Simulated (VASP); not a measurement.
# H on the Cu site in a supercell of Cu2O (Cuprite), part 4 of 11

Wanted: what H on the Cu site costs in Cu2O (Cuprite) and how the lattice relaxes round it. The start is a cell from a database of measured crystal structures.

VASP 6.6.1, plane waves and PAW; the level of theory is named at each step.

So far. Step 2 (The host at zero pressure): The run ended after 3 ionic steps, 0.034 eV below its first step, once forces and stress met EDIFFG = -0.02.

The database entry behind the starting cell differs from later determinations by our own check (0.1 to 0.3 % short, probably kX units), so it need not match the best structure at ambient conditions.

### 4. The supercell without the defect

Level of this step: PBE, no spin polarisation; plane waves and PAW (Cu, O) (VASP).

System of this step: Cu2O (Cuprite). Symmetry: Pn-3m, No. 224, cubic system. The conventional cell has a = 4.309 Å, b = 4.309 Å, c = 4.309 Å, α = 90.00°, β = 90.00°, γ = 90.00°. Nearest to Cu lie 2 O at 1.87 Å. Nearest to O lie 4 Cu at 1.87 Å. Farther neighbours and most contacts between anions are not listed.

The same cell, mesh and cutoff without the defect give the energy to subtract and, in a gapped host, the band edges to count from, so that most errors cancel.

File INCAR:

```
SYSTEM = Cu2O
PREC = Normal
ENCUT = 400
EDIFF = 1E-05
NELM = 120
ISMEAR = 0
SIGMA = 0.05
LREAL = Auto
ALGO = Fast
GGA = PE
NBANDS = 138
LORBIT = 11
LWAVE = .FALSE.
LCHARG = .FALSE.
NCORE = 4
```

File POSCAR:

```
Cu2O
1.0
   -4.3088677702      4.3088677702      4.3088677702
    4.3088677702     -4.3088677702      4.3088677702
    4.3088677702      4.3088677702     -4.3088677702
Cu O
16 8
Direct
    0.5000000000      0.7500000000      0.5000000000
    0.0000000000      0.2500000000      0.5000000000
    0.0000000000      0.7500000000      0.0000000000
    0.5000000000      0.2500000000      0.0000000000
    0.5000000000      0.5000000000      0.7500000000
    0.0000000000      0.0000000000      0.7500000000
    0.0000000000      0.5000000000      0.2500000000
    0.5000000000      0.0000000000      0.2500000000
    0.7500000000      0.5000000000      0.5000000000
    0.2500000000      0.0000000000      0.5000000000
    0.2500000000      0.5000000000      0.0000000000
    0.7500000000      0.0000000000      0.0000000000
    0.2500000000      0.2500000000      0.2500000000
    0.7500000000      0.7500000000      0.2500000000
    0.7500000000      0.2500000000      0.7500000000
    0.2500000000      0.7500000000      0.7500000000
    0.5000000000      0.5000000000      0.5000000000
    0.0000000000      0.0000000000      0.5000000000
    0.0000000000      0.5000000000      0.0000000000
    0.5000000000      0.0000000000      0.0000000000
    0.0000000000      0.0000000000      0.0000000000
    0.5000000000      0.5000000000      0.0000000000
    0.5000000000      0.0000000000      0.5000000000
    0.0000000000      0.5000000000      0.5000000000
```

File KPOINTS:

```
Automatic mesh
0
Gamma
2 2 2
0 0 0
```

PAW data sets: Cu and O (PBE family, release 64).

Run with:

```bash
> mpirun -np 4 vasp_std
```

The log of the run:

```text
[banner, memory and clock lines left out]
running    4 mpi-ranks, on    1 nodes
 distrk:  each k-point on    4 cores,    1 groups
 distr:  one band on    4 cores,    1 groups

 POSCAR found type information on POSCAR CuO
 POSCAR found :  2 types and      24 ions
 LDA part: xc-table for (Slater+PW92), standard interpolation
 POSCAR, INCAR and KPOINTS ok, starting setup
 FFT: planning ... GRIDC
 FFT: planning ... GRID_SOFT
 FFT: planning ... GRID
 WAVECAR not read
 entering main loop
       N       E                     dE             d eps       ncg     rms          rms(c)
DAV:   1     0.260688627112E+04    0.26069E+04   -0.77569E+04   828   0.210E+03
DAV:   2     0.541789378680E+03   -0.20651E+04   -0.19587E+04   828   0.538E+02
DAV:   3    -0.321200908564E+02   -0.57391E+03   -0.52969E+03   966   0.277E+02
DAV:   4    -0.128358180281E+03   -0.96238E+02   -0.89921E+02  1262   0.120E+02
DAV:   5    -0.132946434222E+03   -0.45883E+01   -0.44921E+01  1160   0.346E+01    0.358E+01
RMM:   6    -0.119095255019E+03    0.13851E+02   -0.19570E+02   948   0.862E+01    0.236E+01
RMM:   7    -0.109223861547E+03    0.98714E+01   -0.63775E+01   913   0.513E+01    0.667E+00
RMM:   8    -0.109301994740E+03   -0.78133E-01   -0.40227E+00  1001   0.467E+00    0.448E+00
RMM:   9    -0.109523235191E+03   -0.22124E+00   -0.33081E+00  1014   0.753E+00    0.421E+00
RMM:  10    -0.109130311949E+03    0.39292E+00   -0.10832E+00   954   0.494E+00    0.289E-01
RMM:  11    -0.109150165846E+03   -0.19854E-01   -0.20023E-01  1218   0.125E+00    0.485E-01
RMM:  12    -0.109145208971E+03    0.49569E-02   -0.20716E-02  1092   0.414E-01    0.726E-02
RMM:  13    -0.109145247226E+03   -0.38255E-04   -0.19111E-03  1052   0.148E-01    0.194E-02
RMM:  14    -0.109145328094E+03   -0.80868E-04   -0.47151E-04  1065   0.648E-02    0.548E-02
RMM:  15    -0.109145269658E+03    0.58436E-04   -0.21554E-04   890   0.463E-02    0.498E-03
RMM:  16    -0.109145273160E+03   -0.35025E-05   -0.33767E-05   659   0.258E-02
   1 F= -.10914527E+03 E0= -.10914527E+03  d E =-.453477E-10
```

Wall time 52 s (4 MPI ranks of AMD EPYC 7R43, shared host); peak memory 0.51 GiB; 3.4 min of CPU time.

OUTCAR, selected parts (step 4):

```text
  LATTYP: Found a body centered cubic cell.
 ALAT       =     8.6177355404

 Found      3 irreducible k-points:

   k-points           NKPTS =      3   k-points in BZ     NKDIM =      3   number of bands    NBANDS=    138

   dimension x,y,z NGX =    40 NGY =   40 NGZ =   40
   dimension x,y,z NGXF=    80 NGYF=   80 NGZF=   80

   ENCUT  =  400.0 eV  29.40 Ry    5.42 a.u.  12.17 12.17 12.17*2*pi/ulx,y,z

   NELECT =     224.0000    total number of electrons

 E-fermi :   4.6270

 k-point     1 :       0.0000    0.0000    0.0000
  band No.  band energies     occupation
    ...
    108       3.7811      2.00000
    109       3.7811      2.00000
    110       4.4058      2.00000
    111       4.4058      2.00000
    112       4.4058      2.00000
    113       4.8478      0.00000
    114       5.7635      0.00000
    115       5.7635      0.00000
    116       6.2977      0.00000
    117       6.2977      0.00000
    ...

 k-point     2 :       0.5000    0.0000    0.0000
  band No.  band energies     occupation
    ...
    108       3.8635      2.00000
    109       3.8659      2.00000
    110       3.8659      2.00000
    111       4.1400      2.00000
    112       4.1400      2.00000
    113       5.7828      0.00000
    114       5.7828      0.00000
    115       6.6705      0.00000
    116       6.6705      0.00000
    117       6.9657      0.00000
    ...

  Total       -5.5569098     -5.5569098     -5.5569098      0.0000000     -0.0000000      0.0000000
  in kB      -27.8223901    -27.8223901    -27.8223901      0.0000000     -0.0000000      0.0000000
  external PRESSURE =     -27.8223901 kB  Pullay stress =       0.0000000 kB

  energy-cutoff  :      400.00
  volume of cell :      320.00
      direct lattice vectors                 reciprocal lattice vectors
    -4.308867770  4.308867770  4.308867770     0.000000000  0.116039764  0.116039764
     4.308867770 -4.308867770  4.308867770     0.116039764  0.000000000  0.116039764
     4.308867770  4.308867770 -4.308867770     0.116039764  0.116039764  0.000000000

 POSITION                                       TOTAL-FORCE (eV/Angst)
 -----------------------------------------------------------------------------------
      3.23165      1.07722      3.23165         0.000000     -0.000000      0.000000
      3.23165      1.07722     -1.07722         0.000000     -0.000000      0.000000
      3.23165     -3.23165      3.23165         0.000000     -0.000000      0.000000
     -1.07722      1.07722      3.23165         0.000000     -0.000000      0.000000
      3.23165      3.23165      1.07722         0.000000     -0.000000      0.000000
      3.23165      3.23165     -3.23165         0.000000     -0.000000      0.000000
      3.23165     -1.07722      1.07722         0.000000     -0.000000      0.000000
     -1.07722      3.23165      1.07722         0.000000     -0.000000      0.000000
      1.07722      3.23165      3.23165         0.000000     -0.000000      0.000000
      1.07722      3.23165     -1.07722         0.000000     -0.000000      0.000000
      1.07722     -1.07722      3.23165         0.000000     -0.000000      0.000000
     -3.23165      3.23165      3.23165         0.000000     -0.000000      0.000000
      1.07722      1.07722      1.07722         0.000000     -0.000000      0.000000
      1.07722      1.07722      5.38608         0.000000     -0.000000      0.000000
      1.07722      5.38608      1.07722         0.000000     -0.000000      0.000000
      5.38608      1.07722      1.07722         0.000000     -0.000000      0.000000
      2.15443      2.15443      2.15443        -0.000000      0.000000      0.000000
      2.15443      2.15443     -2.15443        -0.000000     -0.000000      0.000000
      2.15443     -2.15443      2.15443        -0.000000     -0.000000      0.000000
     -2.15443      2.15443      2.15443        -0.000000     -0.000000     -0.000000
      0.00000      0.00000      0.00000         0.000000      0.000000     -0.000000
      0.00000      0.00000      4.30887         0.000000     -0.000000     -0.000000
      0.00000      4.30887      0.00000         0.000000      0.000000      0.000000
      4.30887      0.00000      0.00000         0.000000      0.000000      0.000000
 -----------------------------------------------------------------------------------
    total drift:                               -0.000000     -0.000000      0.000000

  FREE ENERGIE OF THE ION-ELECTRON SYSTEM (eV)
  ---------------------------------------------------
  free  energy   TOTEN  =      -109.1452731600 eV

  energy  without entropy=     -109.1452731599  energy(sigma->0) =     -109.14527316

 total charge
# of ion       s       p       d       tot
------------------------------------------
    1        0.414   0.304   9.224   9.942
    2        0.414   0.304   9.224   9.942
    3        0.414   0.304   9.224   9.942
    4        0.414   0.304   9.224   9.942
    5        0.414   0.304   9.224   9.942
    6        0.414   0.304   9.224   9.942
    7        0.414   0.304   9.224   9.942
    8        0.414   0.304   9.224   9.942
    9        0.414   0.304   9.224   9.942
   10        0.414   0.304   9.224   9.942
   11        0.414   0.304   9.224   9.942
   12        0.414   0.304   9.224   9.942
   13        0.414   0.304   9.224   9.942
   14        0.414   0.304   9.224   9.942
   15        0.414   0.304   9.224   9.942
   16        0.414   0.304   9.224   9.942
   17        1.570   3.480   0.000   5.050
   18        1.570   3.480   0.000   5.050
   19        1.570   3.480   0.000   5.050
   20        1.570   3.480   0.000   5.050
   21        1.570   3.480   0.000   5.050
   22        1.570   3.480   0.000   5.050
   23        1.570   3.480   0.000   5.050
   24        1.570   3.480   0.000   5.050
--------------------------------------------------
tot         19.181  32.697 147.590 199.468

[... 2 parts as in an earlier step ...]

[... 4 further parts left out ...]
```

Numbers from this step:

```yaml
electronic_cycles: 16
electrons: 224
free_energy_toten: -109.1453 eV
fermi_energy: 4.627 eV
```

No direct gap is given, since this cell folds other wave vectors onto the zone centre.

At this cutoff and mesh the cell shows a pressure of -2.8 GPa, where the relaxation had removed it. It comes from the smaller basis, the coarser mesh or a moment that this cell holds.

The perfect cell has a gap of 0.44 eV on this mesh, with its valence-band top at 4.406 eV, and charged states follow.

### 5. Relaxing the atoms

This step: PBE; plane waves and PAW (H) (VASP 6.6.1).

System of this step: H2. The cell holds 2 atoms: 2 H. Cell: a = 11.000 Å, b = 11.500 Å, c = 13.000 Å, α = 90.0°, β = 90.0°, γ = 90.0°. Vacuum lies along a, b and c.

The reference for H is the H2 molecule, relaxed in a box at the cutoff of the large cell.

File INCAR:

```
SYSTEM = H
PREC = Normal
ENCUT = 400
EDIFF = 1E-05
NELM = 120
ISMEAR = 0
SIGMA = 0.01
LREAL = Auto
ALGO = Fast
GGA = PE
NBANDS = 7
LORBIT = 11
LWAVE = .FALSE.
LCHARG = .FALSE.
NCORE = 4
IBRION = 2
NSW = 20
ISIF = 2
EDIFFG = -0.03
POTIM = 0.4
MAXMIX = 40
ISYM = 0
```

File POSCAR:

```
H
1.0
   11.0000000000      0.0000000000      0.0000000000
    0.0000000000     11.5000000000      0.0000000000
    0.0000000000      0.0000000000     13.0000000000
H
2
Direct
    0.5000000000      0.5000000000      0.4715384600
    0.5000000000      0.5000000000      0.5284615400
```

File KPOINTS:

```
Automatic mesh
0
Gamma
1 1 1
0 0 0
```

Potentials, in the order of the species: H (PBE family, release 64).

Run with:

```bash
> mpirun -np 4 vasp_gam
```

The log of the run:

```text
[banner, memory and clock lines left out]
running    4 mpi-ranks, on    1 nodes
 distrk:  each k-point on    4 cores,    1 groups
 distr:  one band on    4 cores,    1 groups

 POSCAR found type information on POSCAR H
 POSCAR found :  1 types and       2 ions
|                                                                             |
|               ----> ADVICE to this user running VASP <----                  |
|                                                                             |
|     You have a (more or less) 'small supercell' and for smaller cells       |
|     it is recommended to use the reciprocal-space projection scheme!        |
|     The real-space optimization is not efficient for small cells and it     |
|     is also less accurate ...                                               |
|     Therefore, set LREAL=.FALSE. in the INCAR file.                         |
|                                                                             |

 LDA part: xc-table for (Slater+PW92), standard interpolation
 POSCAR, INCAR and KPOINTS ok, starting setup
 FFT: planning ... GRIDC
 FFT: planning ... GRID_SOFT
 FFT: planning ... GRID
 WAVECAR not read
 entering main loop
       N       E                     dE             d eps       ncg     rms          rms(c)
DAV:   1     0.207141137762E+01    0.20714E+01   -0.44196E+02    14   0.116E+02
DAV:   2    -0.680169126833E+01   -0.88731E+01   -0.88731E+01    14   0.347E+01
DAV:   3    -0.745873331615E+01   -0.65704E+00   -0.65704E+00    28   0.131E+01
DAV:   4    -0.745898763770E+01   -0.25432E-03   -0.25432E-03    14   0.279E-01
DAV:   5    -0.745898830428E+01   -0.66659E-06   -0.66659E-06    14   0.180E-02    0.454E+00
RMM:   6    -0.700123670442E+01    0.45775E+00   -0.15904E-01    14   0.146E+00    0.253E+00
RMM:   7    -0.675092596954E+01    0.25031E+00   -0.47651E-01    14   0.266E+00    0.342E-01
RMM:   8    -0.675903106216E+01   -0.81051E-02   -0.15772E-02    14   0.607E-01    0.371E-01
RMM:   9    -0.675151651573E+01    0.75145E-02   -0.84120E-03    14   0.399E-01    0.709E-02
RMM:  10    -0.675518963995E+01   -0.36731E-02   -0.43549E-03    14   0.266E-01    0.650E-02
RMM:  11    -0.675545224731E+01   -0.26261E-03   -0.31106E-04    14   0.908E-02    0.493E-02
RMM:  12    -0.675697995390E+01   -0.15277E-02   -0.58516E-04    14   0.863E-02    0.317E-02
RMM:  13    -0.675709614273E+01   -0.11619E-03   -0.20117E-05    14   0.188E-02    0.950E-03
RMM:  14    -0.675734175208E+01   -0.24561E-03   -0.34481E-05    14   0.216E-02    0.107E-02
RMM:  15    -0.675735649614E+01   -0.14744E-04   -0.37129E-06    13   0.705E-03    0.820E-04
RMM:  16    -0.675740158311E+01   -0.45087E-04   -0.20835E-06    13   0.538E-03    0.308E-03
RMM:  17    -0.675740461927E+01   -0.30362E-05   -0.26514E-07    13   0.194E-03
   1 F= -.67574046E+01 E0= -.67574046E+01  d E =-.675740E+01
 curvature:   0.00 expect dE= 0.000E+00 dE for cont linesearch  0.000E+00
 trial: gam= 0.00000 g(F)=  0.115E-01 g(S)=  0.000E+00 ort = 0.000E+00 (trialstep = 0.100E+01)
 search vector abs. value=  0.115E-01
 bond charge predicted
       N       E                     dE             d eps       ncg     rms          rms(c)
DAV:   1    -0.675496550758E+01    0.24361E-02   -0.26401E-01    14   0.276E+00    0.251E-01
RMM:   2    -0.675447443774E+01    0.49107E-03   -0.56498E-04    14   0.166E-01    0.210E-01
RMM:   3    -0.675363698295E+01    0.83745E-03   -0.32088E-03    14   0.198E-01    0.910E-03
RMM:   4    -0.675368183996E+01   -0.44857E-04   -0.15521E-04    14   0.635E-02    0.215E-03
RMM:   5    -0.675370889967E+01   -0.27060E-04   -0.18760E-05    14   0.226E-02    0.226E-03
RMM:   6    -0.675371955719E+01   -0.10658E-04   -0.23408E-06    13   0.743E-03    0.812E-04
RMM:   7    -0.675372307032E+01   -0.35131E-05   -0.11242E-06    13   0.485E-03
   2 F= -.67537231E+01 E0= -.67537231E+01  d E =0.368155E-02
 trial-energy change:    0.003682  1 .order    0.003221   -0.011478    0.017919
 step:   0.3685(harm=  0.3904)  dis= 0.00548  next Energy=    -6.759497 (dE=-0.209E-02)
 bond charge predicted
       N       E                     dE             d eps       ncg     rms          rms(c)
DAV:   1    -0.675996747052E+01   -0.62479E-02   -0.10345E-01    14   0.172E+00    0.154E-01
RMM:   2    -0.675949441322E+01    0.47306E-03   -0.13300E-03    14   0.146E-01    0.608E-03
RMM:   3    -0.675950419000E+01   -0.97768E-05   -0.51649E-05    14   0.356E-02
   3 F= -.67595042E+01 E0= -.67595042E+01  d E =-.209957E-02
 curvature:  -0.19 expect dE=-0.327E-06 dE for cont linesearch -0.327E-06
 trial: gam= 0.00000 g(F)=  0.168E-05 g(S)=  0.000E+00 ort =-0.139E-03 (trialstep = 0.874E+00)
 search vector abs. value=  0.168E-05
 reached required accuracy - stopping structural energy minimisation
```

It took 12 s on 4 MPI ranks; peak memory 0.69 GiB; 44 s of CPU time.

From OUTCAR (step 5):

```text
   k-points           NKPTS =      1   k-points in BZ     NKDIM =      1   number of bands    NBANDS=      7

   ENCUT  =  400.0 eV  29.40 Ry    5.42 a.u.  17.94 18.75 21.20*2*pi/ulx,y,z

   NELECT =       2.0000    total number of electrons

 E-fermi : -10.2408

 k-point     1 :       0.0000    0.0000    0.0000
  band No.  band energies     occupation
      1     -10.3078      2.00000
      2      -0.1315      0.00000
      3       0.2289      0.00000
      4       0.7739      0.00000
      5       0.7759      0.00000
      6       0.8454      0.00000
    ...

  Total       -0.1194365     -0.1172022     -0.1538624     -0.0000000      0.0000000      0.0000000
  in kB       -0.1163627     -0.1141859     -0.1499026     -0.0000000      0.0000000      0.0000000
  external PRESSURE =      -0.1268171 kB  Pullay stress =       0.0000000 kB

 POSITION                                       TOTAL-FORCE (eV/Angst)
 -----------------------------------------------------------------------------------
      5.50000      5.75000      6.12452        -0.000000      0.000000      0.004661
      5.50000      5.75000      6.87548         0.000000     -0.000000     -0.004661
 -----------------------------------------------------------------------------------
    total drift:                                0.000000      0.000000      0.000001

  FREE ENERGIE OF THE ION-ELECTRON SYSTEM (eV)
  ---------------------------------------------------
  free  energy   TOTEN  =        -6.7595041900 eV

  energy  without entropy=       -6.7595041900  energy(sigma->0) =       -6.75950419

[... 1 part as in an earlier step ...]

[... 7 further parts left out ...]
```

CONTCAR:

```
H
   1.00000000000000
    11.0000000000000000    0.0000000000000000    0.0000000000000000
     0.0000000000000000   11.5000000000000000    0.0000000000000000
     0.0000000000000000    0.0000000000000000   13.0000000000000000
  H
     2
Direct
     0.4999999999992372    0.5000000000046707    0.4711165471221596
     0.5000000000007628    0.4999999999953293    0.5288834528778404
```

Relaxation path:

```csv
step,energy less that of the first step (eV),largest force (eV/Å)
1,0.0000,0.3856
2,0.0037,0.6020
3,-0.0021,0.0047
```

The relaxed structure:

```xyz
2
Lattice="11.0000 0.0000 0.0000 0.0000 11.5000 0.0000 0.0000 0.0000 13.0000" Properties=species:S:1:pos:R:3
H     5.5000    5.7500    6.1245
H     5.5000    5.7500    6.8755
```

Numbers from this step:

| Item | Value |
| --- | --- |
| electronic cycles | 27 |
| electrons | 2 |
| free energy (TOTEN) | -6.760 eV |
| gap between the highest filled and lowest empty level | 10.18 eV |

The run ended after 3 ionic steps, 0.002 eV below its first step, once the forces on the free atoms met EDIFFG = -0.03.

Energy at zero smearing: -6.75950 eV.

(Part 4 of 11 ends here.)

[Lines on the potential files, build, host, timing and source positions are cut from VASP's logs without a mark.]

[Logs are printed without paths, hosts, clocks, repeated set-up lines and the standing remarks that a program may print on its own settings, such as how far it seeks lower states.]

[Hosts, paths, dates, database ids (printed as entryN), source tags and the programs' standing remarks are cut or masked in the printed files.]

[In band tables of VASP the shares of atoms and orbitals are scaled to a sum of 1 inside the atoms' spheres.]

[Runs that stopped without an error message from VASP are left out.]
